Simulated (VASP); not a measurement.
# Band-edge properties of CdCl2, part 7 of 10

Aim: the gap of CdCl2, the masses at its band edges and their response to strain. The start is a computed cell from the Materials Project.

VASP 6.6.1, plane waves and PAW; the level of theory is named at each step.

So far, least gap on mesh and path (eV): step 3 (bands on a dense mesh, PBEsol) 2.99; step 5 (bands with spin-orbit coupling, PBEsol, spin-orbit coupling) 2.96; step 8 (bands on the mesh of the strain series, PBEsol) 2.99; step 10 (bands of the strained cell, strain hydrostatic -0.5 %, PBEsol) 2.97.

### 12. Bands of the strained cell, strain hydrostatic 0.5 %

Level of this step: PBEsol; plane waves and PAW (Cd, Cl) (VASP).

INCAR reads:

```
SYSTEM = CdCl2
PREC = Accurate
ENCUT = 400
EDIFF = 1E-06
NELM = 100
ISMEAR = 0
SIGMA = 0.02
LREAL = .FALSE.
ALGO = Normal
GGA = PS
NBANDS = 26
LORBIT = 11
LWAVE = .FALSE.
LCHARG = .FALSE.
KPAR = 4
ISIF = 2
```

POSCAR reads:

```
CdCl2
1.0
    4.0974613800      0.0000000000      0.0000000000
    0.0000000000      4.0974613800      0.0000000000
    0.0000000000      0.0000000000      5.3732887800
Cd Cl
1 2
Direct
    0.5000000000      0.5000000000      0.5000000000
    0.0000000000      0.5000000000      0.2386776092
    0.5000000000      0.0000000000      0.7613223908
```

KPOINTS reads:

```
Automatic mesh
0
Gamma
8 8 6
0 0 0
```

KPOINTS_OPT reads:

```
Line mode
16
Line-mode
Reciprocal
  0.00000000   0.00000000   0.00000000 GAMMA
  0.00000000   0.50000000   0.00000000 X

  0.00000000   0.50000000   0.00000000 X
  0.50000000   0.50000000   0.00000000 M

  0.50000000   0.50000000   0.00000000 M
  0.00000000   0.00000000   0.00000000 GAMMA

  0.00000000   0.00000000   0.00000000 GAMMA
  0.00000000   0.00000000   0.50000000 Z

  0.00000000   0.00000000   0.50000000 Z
  0.00000000   0.50000000   0.50000000 R

  0.00000000   0.50000000   0.50000000 R
  0.50000000   0.50000000   0.50000000 A

  0.50000000   0.50000000   0.50000000 A
  0.00000000   0.00000000   0.50000000 Z

  0.00000000   0.50000000   0.00000000 X
  0.00000000   0.50000000   0.50000000 R

  0.50000000   0.50000000   0.00000000 M
  0.50000000   0.50000000   0.50000000 A
```

PAW data sets: Cd and Cl (PBE family, release 64).

On the command line:

```console
$ mpirun -np 4 vasp_std
```

The program printed:

```text
[... set-up lines as in an earlier step ...]
 entering main loop
       N       E                     dE             d eps       ncg     rms          rms(c)
DAV:   1     0.154947285503E+03    0.15495E+03   -0.10339E+04  3136   0.717E+02
DAV:   2     0.585322318122E+00   -0.15436E+03   -0.14787E+03  3806   0.209E+02
DAV:   3    -0.875711867305E+01   -0.93424E+01   -0.93036E+01  3870   0.524E+01
DAV:   4    -0.884412584467E+01   -0.87007E-01   -0.86987E-01  3900   0.523E+00
[...]
DAV:  12    -0.815832596272E+01   -0.39913E-04   -0.37030E-05  3376   0.313E-02    0.618E-03
DAV:  13    -0.815832952627E+01   -0.35636E-05   -0.43084E-06  3810   0.144E-02    0.692E-03
DAV:  14    -0.815833046889E+01   -0.94262E-06   -0.10259E-06  2906   0.563E-03
   1 F= -.81583305E+01 E0= -.81583305E+01  d E =-.325088E-12
 Start KPOINTS_OPT (optional k-point list driver)
k-point batch [1-60\144]
       N       E                     dE             ncg
DAV:   1    -0.620685659633E+03   -0.24617E+05     3152
DAV:   2    -0.973404184013E+04   -0.91134E+04     3702
DAV:   3    -0.102848046882E+05   -0.55076E+03     3996
DAV:   4    -0.102899109097E+05   -0.51062E+01     3678
DAV:   5    -0.102899897635E+05   -0.78854E-01     4016
DAV:   6    -0.102899913667E+05   -0.16032E-02     3684
DAV:   7    -0.102899914031E+05   -0.36359E-04     4008
DAV:   8    -0.102899914038E+05   -0.73878E-06     2716
[...]
k-point batch [121-144\144]
       N       E                     dE             ncg
DAV:   1     0.227293574575E+05   -0.18283E+05     1248
DAV:   2     0.191563538128E+05   -0.35730E+04     1516
DAV:   3     0.189469552266E+05   -0.20940E+03     1596
DAV:   4     0.189449755059E+05   -0.19797E+01     1566
DAV:   5     0.189449443185E+05   -0.31187E-01     1658
DAV:   6     0.189449436738E+05   -0.64464E-03     1568
DAV:   7     0.189449436589E+05   -0.14907E-04     1642
DAV:   8     0.189449436586E+05   -0.30162E-06     1262
```

Wall time 30 s (4 MPI ranks of Intel Xeon Platinum 8488C (Sapphire Rapids), shared host); peak memory 1 GiB; 1.7 min of CPU time.

From OUTCAR (step 12):

```text
  Total       -0.4795084     -0.4795084     -0.1554411      0.0000000      0.0000000      0.0000000
  in kB       -8.5160244     -8.5160244     -2.7606189      0.0000000      0.0000000      0.0000000
  external PRESSURE =      -6.5975559 kB  Pullay stress =       0.0000000 kB

 POSITION                                       TOTAL-FORCE (eV/Angst)
 -----------------------------------------------------------------------------------
      2.04873      2.04873      2.68664         0.000000     -0.000000      0.000000
      0.00000      2.04873      1.28248         0.000000      0.000000      0.000511
      2.04873      0.00000      4.09081         0.000000      0.000000     -0.000511
 -----------------------------------------------------------------------------------
    total drift:                                0.000000      0.000000      0.000000

  FREE ENERGIE OF THE ION-ELECTRON SYSTEM (eV)
  ---------------------------------------------------
  free  energy   TOTEN  =        -8.1583304689 eV

  energy  without entropy=       -8.1583304689  energy(sigma->0) =       -8.15833047

[... 2 parts as in an earlier step ...]

[... 1 further part left out ...]
[key lines of the parts left out:]
E-fermi :  -1.5331
```

The run ends at a pressure of -0.66 GPa, with forces up to 5.1e-4 eV/Å.

### 13. Strained cell, atoms relaxed, strain along x -0.5 %

Changes to INCAR since step 12:

```diff
@@ -10,3 +10,3 @@
 GGA = PS
-NBANDS = 26
+NBANDS = 19
 LORBIT = 11
@@ -15,2 +15,5 @@
 KPAR = 4
+IBRION = 2
+NSW = 30
 ISIF = 2
+EDIFFG = -0.003
```

POSCAR reads:

```
CdCl2
1.0
    4.0566906200      0.0000000000      0.0000000000
    0.0000000000      4.0770760000      0.0000000000
    0.0000000000      0.0000000000      5.3465560000
Cd Cl
1 2
Direct
    0.5000000000      0.5000000000      0.5000000000
    0.0000000000      0.5000000000      0.2354569280
    0.5000000000      0.0000000000      0.7645430720
```

KPOINTS is that of step 12.

On the command line:

```console
$ mpirun -np 4 vasp_std
```

The program printed:

```text
[... set-up lines as in an earlier step ...]
 entering main loop
       N       E                     dE             d eps       ncg     rms          rms(c)
DAV:   1     0.158630223513E+03    0.15863E+03   -0.10883E+04  3800   0.983E+02
DAV:   2     0.102466003387E+01   -0.15761E+03   -0.15354E+03  4695   0.263E+02
DAV:   3    -0.873167329045E+01   -0.97563E+01   -0.97289E+01  4408   0.673E+01
DAV:   4    -0.883826242691E+01   -0.10659E+00   -0.10656E+00  4715   0.752E+00
[...]
DAV:  12    -0.816159029743E+01   -0.59205E-04   -0.64840E-05  4093   0.633E-02    0.563E-03
DAV:  13    -0.816159220698E+01   -0.19095E-05   -0.37944E-06  5030   0.202E-02    0.667E-03
DAV:  14    -0.816159313938E+01   -0.93240E-06   -0.11463E-06  3386   0.691E-03
   1 F= -.81615931E+01 E0= -.81615931E+01  d E =-.816159E+01
[...]
2 F= -.81617940E+01 E0= -.81617940E+01  d E =-.200869E-03
[...]
3 F= -.81618779E+01 E0= -.81618779E+01  d E =-.284724E-03
[...]
4 F= -.81618986E+01 E0= -.81618986E+01  d E =-.206993E-04
[...]
5 F= -.81619094E+01 E0= -.81619094E+01  d E =-.315411E-04
[...]
reached required accuracy - stopping structural energy minimisation
```

It took 36 s on 4 MPI ranks; peak memory 0.97 GiB.

OUTCAR, selected parts (step 13):

```text
  Total       -0.2844169     -0.3725807     -0.1025233      0.0000000      0.0000000      0.0000000
  in kB       -5.1531312     -6.7505022     -1.8575414      0.0000000      0.0000000      0.0000000
  external PRESSURE =      -4.5870583 kB  Pullay stress =       0.0000000 kB

 POSITION                                       TOTAL-FORCE (eV/Angst)
 -----------------------------------------------------------------------------------
      2.02835      2.03854      2.67746         0.000000      0.000000     -0.000355
      0.00000      2.03854      1.25144         0.000000      0.000000      0.000147
      2.02835      0.00000      4.09094         0.000000      0.000000      0.000208
 -----------------------------------------------------------------------------------
    total drift:                                0.000000      0.000000     -0.000350

  FREE ENERGIE OF THE ION-ELECTRON SYSTEM (eV)
  ---------------------------------------------------
  free  energy   TOTEN  =        -8.1619094040 eV

  energy  without entropy=       -8.1619094040  energy(sigma->0) =       -8.16190940

[... 1 part as in an earlier step ...]

[... 3 further parts left out ...]
[key lines of the parts left out:]
E-fermi :  -1.3129
```

The run keeps the 4 symmetry operations of its start, so it cannot find a distortion of lower symmetry.

The steps of the relaxation:

```tsv
step	energy less that of the first step (eV)	largest force (eV/Å)
1	0.0000	0.0553
2	-0.0002	0.0331
3	-0.0003	0.0169
4	-0.0003	0.0098
5	-0.0003	0.0004
```

The relaxed structure:

```xyz
3
Lattice="4.0567 0.0000 0.0000 0.0000 4.0771 0.0000 0.0000 0.0000 5.3466" Properties=species:S:1:pos:R:3 pbc="T T T"
Cd    2.0283    2.0385    2.6775
Cl    0.0000    2.0385    1.2514
Cl    2.0283    0.0000    4.0909
```

From the first step to the last the energy fell by 0.000 eV, and the largest move was 0.007 Å (Cl2).

### 14. Bands of the strained cell, strain along x -0.5 %

Changes to INCAR since step 13:

```diff
@@ -10,3 +10,3 @@
 GGA = PS
-NBANDS = 19
+NBANDS = 26
 LORBIT = 11
@@ -15,5 +15,2 @@
 KPAR = 4
-IBRION = 2
-NSW = 30
 ISIF = 2
-EDIFFG = -0.003
```

POSCAR reads:

```
CdCl2
1.0
    4.0566906200      0.0000000000      0.0000000000
    0.0000000000      4.0770760000      0.0000000000
    0.0000000000      0.0000000000      5.3465560000
Cd Cl
1 2
Direct
    0.5000000000      0.5000000000      0.5007821597
    0.0000000000      0.5000000000      0.2340644003
    0.5000000000      0.0000000000      0.7651534400
```

KPOINTS is that of step 13.

KPOINTS_OPT reads:

```
Line mode
16
Line-mode
Reciprocal
  0.00000000   0.00000000   0.00000000 GAMMA
  0.50000000   0.00000000   0.00000000 X

  0.50000000   0.00000000   0.00000000 X
  0.50000000   0.50000000   0.00000000 S

  0.50000000   0.50000000   0.00000000 S
  0.00000000   0.50000000   0.00000000 Y

  0.00000000   0.50000000   0.00000000 Y
  0.00000000   0.00000000   0.00000000 GAMMA

  0.00000000   0.00000000   0.00000000 GAMMA
  0.00000000   0.00000000   0.50000000 Z

  0.00000000   0.00000000   0.50000000 Z
  0.50000000   0.00000000   0.50000000 U

  0.50000000   0.00000000   0.50000000 U
  0.50000000   0.50000000   0.50000000 R

  0.50000000   0.50000000   0.50000000 R
  0.00000000   0.50000000   0.50000000 T

  0.00000000   0.50000000   0.50000000 T
  0.00000000   0.00000000   0.50000000 Z

  0.00000000   0.50000000   0.00000000 Y
  0.00000000   0.50000000   0.50000000 T

  0.50000000   0.00000000   0.50000000 U
  0.50000000   0.00000000   0.00000000 X

  0.50000000   0.50000000   0.00000000 S
  0.50000000   0.50000000   0.50000000 R
```

On the command line:

```console
$ mpirun -np 4 vasp_std
```

The program printed:

```text
[... set-up lines as in an earlier step ...]
 entering main loop
       N       E                     dE             d eps       ncg     rms          rms(c)
DAV:   1     0.154181668789E+03    0.15418E+03   -0.10418E+04  5224   0.720E+02
DAV:   2     0.527073455431E+00   -0.15365E+03   -0.14707E+03  6310   0.208E+02
DAV:   3    -0.875502013360E+01   -0.92821E+01   -0.92415E+01  6382   0.524E+01
DAV:   4    -0.884114271072E+01   -0.86123E-01   -0.86099E-01  6454   0.521E+00
[...]
DAV:  12    -0.816190469206E+01   -0.35060E-04   -0.34102E-05  5640   0.301E-02    0.656E-03
DAV:  13    -0.816190817613E+01   -0.34841E-05   -0.44069E-06  6374   0.149E-02    0.696E-03
DAV:  14    -0.816190900019E+01   -0.82406E-06   -0.87146E-07  4880   0.507E-03
   1 F= -.81619090E+01 E0= -.81619090E+01  d E =-.320519E-31
 Start KPOINTS_OPT (optional k-point list driver)
k-point batch [1-100\192]
       N       E                     dE             ncg
DAV:   1    -0.568888791289E+03   -0.44422E+05     5272
DAV:   2    -0.159282711155E+05   -0.15359E+05     6298
DAV:   3    -0.168413624830E+05   -0.91309E+03     6398
DAV:   4    -0.168498206758E+05   -0.84582E+01     6348
DAV:   5    -0.168499491490E+05   -0.12847E+00     6454
DAV:   6    -0.168499517222E+05   -0.25732E-02     6388
DAV:   7    -0.168499517795E+05   -0.57299E-04     6494
DAV:   8    -0.168499517807E+05   -0.11396E-05     4724
DAV:   9    -0.168499517808E+05   -0.16778E-06     4162
k-point batch [101-192\192]
       N       E                     dE             ncg
DAV:   1     0.416292485125E+04   -0.61922E+05     4848
DAV:   2    -0.970844542365E+04   -0.13871E+05     5774
DAV:   3    -0.105037729112E+05   -0.79533E+03     5862
DAV:   4    -0.105111177730E+05   -0.73449E+01     6166
DAV:   5    -0.105112318094E+05   -0.11404E+00     6018
DAV:   6    -0.105112341112E+05   -0.23018E-02     6206
DAV:   7    -0.105112341625E+05   -0.51247E-04     5998
DAV:   8    -0.105112341635E+05   -0.10379E-05     4976
DAV:   9    -0.105112341636E+05   -0.14243E-06     4332
```

It took 40 s on 4 MPI ranks; peak memory 1.3 GiB.

OUTCAR, selected parts (step 14):

```text
  Total       -0.2853928     -0.3722502     -0.0991434      0.0000000      0.0000000      0.0000000
  in kB       -5.1708121     -6.7445140     -1.7963037      0.0000000      0.0000000      0.0000000
  external PRESSURE =      -4.5705433 kB  Pullay stress =       0.0000000 kB

 POSITION                                       TOTAL-FORCE (eV/Angst)
 -----------------------------------------------------------------------------------
      2.02835      2.03854      2.67746         0.000000      0.000000     -0.000214
      0.00000      2.03854      1.25144         0.000000      0.000000     -0.000056
      2.02835      0.00000      4.09094         0.000000      0.000000      0.000270
 -----------------------------------------------------------------------------------
    total drift:                                0.000000      0.000000     -0.000044

  FREE ENERGIE OF THE ION-ELECTRON SYSTEM (eV)
  ---------------------------------------------------
  free  energy   TOTEN  =        -8.1619090002 eV

  energy  without entropy=       -8.1619090002  energy(sigma->0) =       -8.16190900

[... 1 part as in an earlier step ...]

[... 2 further parts left out ...]
[key lines of the parts left out:]
E-fermi :  -1.3118
```

The run ends at a pressure of -0.46 GPa, with forces up to 2.7e-4 eV/Å.

### 15. Strained cell, atoms relaxed, strain along x 0.5 %

Changes to INCAR since step 14:

```diff
@@ -10,3 +10,3 @@
 GGA = PS
-NBANDS = 26
+NBANDS = 19
 LORBIT = 11
@@ -15,2 +15,5 @@
 KPAR = 4
+IBRION = 2
+NSW = 30
 ISIF = 2
+EDIFFG = -0.003
```

POSCAR reads:

```
CdCl2
1.0
    4.0974613800      0.0000000000      0.0000000000
    0.0000000000      4.0770760000      0.0000000000
    0.0000000000      0.0000000000      5.3465560000
Cd Cl
1 2
Direct
    0.5000000000      0.5000000000      0.5000000000
    0.0000000000      0.5000000000      0.2354569280
    0.5000000000      0.0000000000      0.7645430720
```

KPOINTS is that of step 14.

On the command line:

```console
$ mpirun -np 4 vasp_std
```

The program printed:

```text
[... set-up lines as in an earlier step ...]
 entering main loop
       N       E                     dE             d eps       ncg     rms          rms(c)
DAV:   1     0.157202895581E+03    0.15720E+03   -0.10852E+04  3800   0.984E+02
DAV:   2     0.918177561249E+00   -0.15628E+03   -0.15203E+03  4642   0.261E+02
DAV:   3    -0.874230701288E+01   -0.96605E+01   -0.96332E+01  4477   0.671E+01
DAV:   4    -0.884472899315E+01   -0.10242E+00   -0.10240E+00  4665   0.733E+00
[...]
DAV:  12    -0.815940777178E+01   -0.61341E-04   -0.66579E-05  4088   0.632E-02    0.561E-03
DAV:  13    -0.815940949592E+01   -0.17241E-05   -0.31916E-06  4869   0.180E-02    0.630E-03
DAV:  14    -0.815941047948E+01   -0.98356E-06   -0.12113E-06  3387   0.693E-03
   1 F= -.81594105E+01 E0= -.81594105E+01  d E =-.815941E+01
[...]
2 F= -.81595946E+01 E0= -.81595946E+01  d E =-.184112E-03
[...]
3 F= -.81596811E+01 E0= -.81596811E+01  d E =-.270637E-03
[...]
4 F= -.81597018E+01 E0= -.81597018E+01  d E =-.207258E-04
[...]
5 F= -.81597129E+01 E0= -.81597129E+01  d E =-.318051E-04
[...]
reached required accuracy - stopping structural energy minimisation
```

Elapsed: 33 s, on 4 MPI ranks; peak memory 0.96 GiB; 2 min of CPU time.

OUTCAR, selected parts (step 15):

```text
  Total       -0.4639045     -0.3759766     -0.1255973      0.0000000      0.0000000      0.0000000
  in kB       -8.3214949     -6.7442497     -2.2529580      0.0000000      0.0000000      0.0000000
  external PRESSURE =      -5.7729009 kB  Pullay stress =       0.0000000 kB

 POSITION                                       TOTAL-FORCE (eV/Angst)
 -----------------------------------------------------------------------------------
      2.04873      2.03854      2.66906         0.000000      0.000000      0.000756
      0.00000      2.03854      1.26634         0.000000      0.000000     -0.000483
      2.04873      0.00000      4.08443         0.000000      0.000000     -0.000273
 -----------------------------------------------------------------------------------
    total drift:                                0.000000      0.000000      0.000560

  FREE ENERGIE OF THE ION-ELECTRON SYSTEM (eV)
  ---------------------------------------------------
  free  energy   TOTEN  =        -8.1597129213 eV

  energy  without entropy=       -8.1597129213  energy(sigma->0) =       -8.15971292

[... 2 parts as in an earlier step ...]

[... 2 further parts left out ...]
[key lines of the parts left out:]
E-fermi :  -1.3909
```

Relaxation path:

```tsv
step	energy less that of the first step (eV)	largest force (eV/Å)
1	0.0000	0.0524
2	-0.0002	0.0326
3	-0.0003	0.0166
4	-0.0003	0.0096
5	-0.0003	0.0008
```

Final coordinates:

```
Cd Cl
1.0
     4.09746    0.00000    0.00000
     0.00000    4.07708    0.00000
     0.00000    0.00000    5.34656
Cd Cl
1 2
Direct
  0.50000 0.50000 0.49921
  0.00000 0.50000 0.23685
  0.50000 0.00000 0.76394
```

First to last step the energy falls by 0.000 eV; the largest move, 0.007 Å, is that of Cl2.

[end of part 7 of 10]

[Lines on the potential files, build, host, timing and source positions are cut from VASP's logs without a mark.]

[Logs are printed without paths, hosts, clocks, repeated set-up lines and the standing remarks that a program may print on its own settings, such as how far it seeks lower states.]

[Hosts, paths, dates, database ids (printed as entryN), source tags and the programs' standing remarks are cut or masked in the printed files.]

[In band tables of VASP the shares of atoms and orbitals are scaled to a sum of 1 inside the atoms' spheres.]
